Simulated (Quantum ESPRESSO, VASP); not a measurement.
# Screening of a shallow donor by free electrons in 2H-WS₂: binding energy and the density at which the bound state vanishes

A donor in a semiconductor gives up its electron more easily when other free electrons are present, because they gather around the donor ion and weaken its attraction. Anyone estimating how many donors are ionised in a doped crystal of WS₂ needs to know how large this effect is, and at what electron density the donor stops binding at all. The crystal here is the layered 2H phase, an indirect-gap semiconductor. The mass and dielectric constant are computed values, obtained for two cells with different layer spacings; temperature and density are chosen.

| quantity | symbol | value | unit | origin |
| --- | --- | --- | --- | --- |
| conductivity mass of the lowest conduction-band valley | $m^*$ | 0.531 | m₀ | computed [1] |
| static dielectric constant (geometric mean) | $\varepsilon$ | 10.04 | – | computed [2] |
| temperature | $T$ | 400 | K | chosen condition |
| free-electron density | $n$ | 8.00×10¹⁷ | cm⁻³ | chosen condition |

[1] Computed: Quantum ESPRESSO 7.5, DFT PBEsol, spin-orbit coupling, plane waves, PseudoDojo fully relativistic norm-conserving pseudopotentials.

[2] Computed: VASP 6.6.1, plane waves and PAW, Kohn-Sham DFT, PBEsol.

Constants: $\mathrm{Ry}$ = 13.606 eV; $a_B$ = 0.52918 Å; $k_B$ = 1.3806×10⁻²³ J/K; $e$ = 1.6022×10⁻¹⁹ C; $\varepsilon_0$ = 8.8542×10⁻¹² F/m; $h$ = 6.6261×10⁻³⁴ J s; $m_0$ = 9.1094×10⁻³¹ kg.

## A student's solution, with a mistake in it

The donor is a hydrogen atom with mass $m^*$ in a medium of dielectric constant $\varepsilon$:

$$\mathrm{Ry}^*=\mathrm{Ry}\,\frac{m^*/m_0}{\varepsilon^2}=\frac{13.606\ \text{eV}\times0.531}{10.04^2}=71.7\ \text{meV}$$

$$a^*=a_B\,\frac{\varepsilon}{m^*/m_0}=0.52918\ \text{Å}\times\frac{10.04}{0.531}=10.0\ \text{Å}$$

The free electrons screen over the Debye length:

$$L_D=\sqrt{\frac{\varepsilon_0\varepsilon k_BT}{ne^2}}=\sqrt{\frac{4.909\times10^{-31}}{8.00\times10^{17}\times(1.6022\times10^{-19})^2}}\ \text{m}=48890\ \text{Å}$$

So $\lambda=a^*/L_D=10.0/48890=2.05\times10^{-4}$. The level moves by $2\lambda\,\mathrm{Ry}^*$, a few hundredths of a meV. Screening can be neglected.

## Tutor: where it goes wrong

The first two results stand. In the Debye length, the density was left in cm⁻³ while every other quantity is in SI units. The numerator $\varepsilon_0\varepsilon k_BT$ has the unit C²/m, so $ne^2$ must be in C²/m³ for the root to give metres. The missing factor of $10^6$ under the root makes the length a thousand times too long.

The critical density would have exposed it. The bound state vanishes when $\lambda$ is near one, and $\lambda$ grows as $\sqrt n$. Starting from $2\times10^{-4}$, the density would have to rise more than ten-million-fold, to far more electrons than the crystal has atoms.

## The law

Let the donor ion produce a potential $\phi$. Classical, non-degenerate electrons take the local density $n\exp(e\phi/k_BT)$. For $e\phi\ll k_BT$ the excess is $ne\phi/k_BT$, and Poisson's equation becomes $\nabla^2\phi=\phi/L_D^2$ outside the ion. The electron's potential energy is then

$$V(r)=-\frac{e^2}{4\pi\varepsilon_0\varepsilon r}\,e^{-r/L_D}.$$

For an isotropic parabolic valley, with lengths in $a^*$ and energies in $\mathrm{Ry}^*$,

$$H=-\nabla^2-\frac{2e^{-\lambda r}}{r}=-\nabla^2-\frac2r+2\lambda-\lambda^2r+\dots$$

The term $2\lambda$ is a constant that raises the level without deforming the orbit. The next term, with $\langle r\rangle=3/2$ in the 1s state, gives back $\tfrac32\lambda^2$.

The expansion can be avoided. For a trial orbit $e^{-\beta r}$ the average energy is

$$E(\beta)=\beta^2-\frac{8\beta^3}{(2\beta+\lambda)^2}.$$

The unchanged orbit, $\beta=1$, gives $E=1-8/(2+\lambda)^2$, which reaches zero at $\lambda=2\sqrt2-2$. If the orbit may expand, $E=0$ requires $\lambda=2\sqrt{2\beta}-2\beta$. This is largest at $\beta=1/2$, where $\lambda=1$.

## The working redone

With $n=8.00\times10^{23}$ m⁻³, $ne^2=2.054\times10^{-14}$ C²/m³ and

$$L_D=\sqrt{\frac{4.909\times10^{-31}}{2.054\times10^{-14}}}\ \text{m}=48.9\ \text{Å},\qquad \lambda=\frac{10.0}{48.9}=0.204.$$

The binding energy in first order, in second order and with the unchanged orbit is

$$E_1=71.7\,(1-2\times0.204)=42.4\ \text{meV}$$

$$E_2=71.7\,(1-2\times0.204+1.5\times0.204^2)=46.9\ \text{meV}$$

$$E_3=71.7\left[\frac{8}{(2+0.204)^2}-1\right]=46.4\ \text{meV}$$

Screening thus lowers the binding by 29.3 meV in first order and by 25.3 meV with the 1s trial orbit.

Since $n\propto\lambda^2$ at fixed temperature, the expanding orbit loses its binding at

$$n_c=\frac{8.00\times10^{17}}{0.204^2}=1.9\times10^{19}\ \text{cm}^{-3}.$$

A trial orbit can only underestimate binding, so the true limit of this potential lies higher. To find it, integrate $u''=-2e^{-\lambda r}u/r$ outward from $u\approx r-r^2$ near the origin until the potential is negligible. A falling line at large $r$ means that a bound state exists, a rising one that it doesn't. Bisection between $\lambda=1$ and $2$ for a flat line gives $\lambda_c=1.19$, hence

$$n_c^{\rm exact}=8.00\times10^{17}\left(\frac{1.19}{0.204}\right)^2=2.7\times10^{19}\ \text{cm}^{-3}.$$

Whether the electrons are still non-degenerate there depends on the effective density of states. The conduction band has six equivalent valleys, each with a density-of-states mass of $0.532\,m_0$:

$$N_c=2\times6\left(\frac{2\pi\times0.532\,m_0k_BT}{h^2}\right)^{3/2}=12\left(\frac{1.682\times10^{-50}}{(6.6261\times10^{-34})^2}\right)^{3/2}\text{m}^{-3}=9.0\times10^{19}\ \text{cm}^{-3}$$

| step | symbol | value | unit |
| --- | --- | --- | --- |
| effective Rydberg | ${\rm Ry}^*$ | 71.7 | meV |
| effective Bohr radius | $a^*$ | 10.0 | Å |
| Debye length | $L_D$ | 48.9 | Å |
| screening parameter | $\lambda$ | 0.204 | – |
| binding, first order | $E_1$ | 42.4 | meV |
| binding, second order | $E_2$ | 46.9 | meV |
| binding with the unchanged 1s orbit | $E_3$ | 46.4 | meV |
| density at which λ = 1 | $n_c$ | 1.9×10¹⁹ | cm⁻³ |
| screening parameter at which the bound state vanishes | $\lambda_c$ | 1.19 | – |
| density at that value | $n_c^{\rm exact}$ | 2.7×10¹⁹ | cm⁻³ |
| effective density of states of one valley set | $N_c$ | 9.0×10¹⁹ | cm⁻³ |

## Against the radial equation

| quantity | by hand | reference | unit | hand value less reference |
| --- | --- | --- | --- | --- |
| binding, first order | 42.4 | 46.4 (a) | meV | −4.0 (−8.6 %) |
| binding, second order | 46.9 | 46.4 (a) | meV | +0.50 (+1.1 %) |
| binding, unchanged orbit | 46.4 | 46.4 (a) | meV | 0 (+0.0 %) |

(a) Finite-difference solution of the radial equation for the screened potential.

The reference is a numerical solution for the same screened potential with the same mass and dielectric constant. It tests the approximations made in solving the model, not the model's description of WS₂.

The first-order value is too low chiefly because it omits the $\tfrac32\lambda^2$ term, worth 4.5 meV. The second-order value is slightly too high because the next term of the expansion, $+\lambda^3r^2/3$ with $\langle r^2\rangle=3$, reduces the binding by $\lambda^3$, roughly 0.6 meV. The unchanged orbit contains all these averages. What it lacks is the deformation of the orbit, which begins with the $\lambda^2r$ term and so changes the energy only in order $\lambda^4$, roughly 0.1 meV. Its agreement is therefore no accident.

## How far to trust it for WS₂

From the definitions, $\lambda\propto\sqrt{\varepsilon n/T}\,/m^*$, so the critical density goes as $m^{*2}T/\varepsilon$. A tenth more mass raises it by about a fifth. The first-order shift, $2\lambda\,\mathrm{Ry}^*=e^2/(4\pi\varepsilon_0\varepsilon L_D)$, doesn't contain the mass at all. The single dielectric constant is itself a simplification: the computed value is roughly 13 along the layers and 6 across them, so the real donor orbit isn't a sphere. It also belongs to a cell relaxed without dispersion forces, in which the layers lie further apart than in the cell used for the mass, and it was computed without spin-orbit coupling. The wider spacing dilutes the polarisable layers and should make $\varepsilon$ too small for the cell of the mass. On that account $\mathrm{Ry}^*$, which goes as $1/\varepsilon^2$, the calculated lowering and the critical density all come out too high, by an amount not worked out here.

The weak point is the Debye cloud itself. The first-order shift is also the bare Coulomb energy at the distance $L_D$, and it is close to $k_BT$, roughly 34 meV. The condition $e\phi\ll k_BT$ is thus already strained at the chosen density, and the electrons are roughly 110 Å apart, about twice the screening length. The calculated lowering is a guide to the size of the effect, no more. At the critical density the screening length has shrunk to roughly 8 Å, while the electrons are roughly 30 Å apart and their thermal wavelength is roughly 50 Å. They can't form a smooth classical cloud that small. The critical density is an order of magnitude, not a threshold to design by.

Exchange and correlation among the carriers also shift the band edge, but that shift can't simply be added to the lowering found here. In the Debye picture a freed electron repels the other electrons around it, which lowers its energy by $e^2/(8\pi\varepsilon_0\varepsilon L_D)$. This is half of $2\lambda\,\mathrm{Ry}^*$, or roughly 15 of the 29.3 meV. The ionised donor gains the other half from the electrons it attracts, while a neutral donor gains almost nothing. The one-electron model counts both halves as a rise of the donor level. Only exchange, and correlation beyond the Debye picture, are left to be added.

## What the agreement says about this crystal

The fairly heavy electron keeps the donor orbit much smaller than the screening length at the chosen density. Across the orbit the cloud acts almost as a constant potential, so the level rises while the orbit hardly changes. That is why an unrelaxed 1s function is enough.

The six valleys matter at the other end. They make room for so many states that the electrons at the calculated critical density fill only about 0.3 of $N_c$. Degeneracy is therefore not what spoils the estimate there; the short screening length is. With a single valley of the same mass, the gas would already be degenerate.

Wall times in the study that this comes from, which may hold more runs than are used here (WS2, 6 atoms), on shared hosts:

| program | run | level | k-mesh | cutoff | hardware | wall time |
| --- | --- | --- | --- | --- | --- | --- |
| Quantum ESPRESSO's pw.x | SCF | PBEsol, spin-orbit | 12×12×4 | 74 Ry | 4 MPI ranks of AMD EPYC 9R14 (Zen 4) | 4.8 min |
| Quantum ESPRESSO's pw.x | bands at fixed density | PBEsol, spin-orbit | – | 74 Ry | 4 MPI ranks of AMD EPYC 9R14 (Zen 4) | 12 min |
| VASP | cell relaxation | PBEsol | 8×8×2 | 450 eV | 4 MPI ranks of Intel Xeon 6975P-C (Granite Rapids) | not given |
| VASP | DFPT phonons and dielectric response | PBEsol | 8×8×2 | 450 eV | 4 MPI ranks of Intel Xeon 6975P-C (Granite Rapids) | not given |

Each time is that of one step. Some steps read the files of earlier runs, which need not all be listed here.

[Starting structures of one or more of these runs were taken from the Crystallography Open Database.]
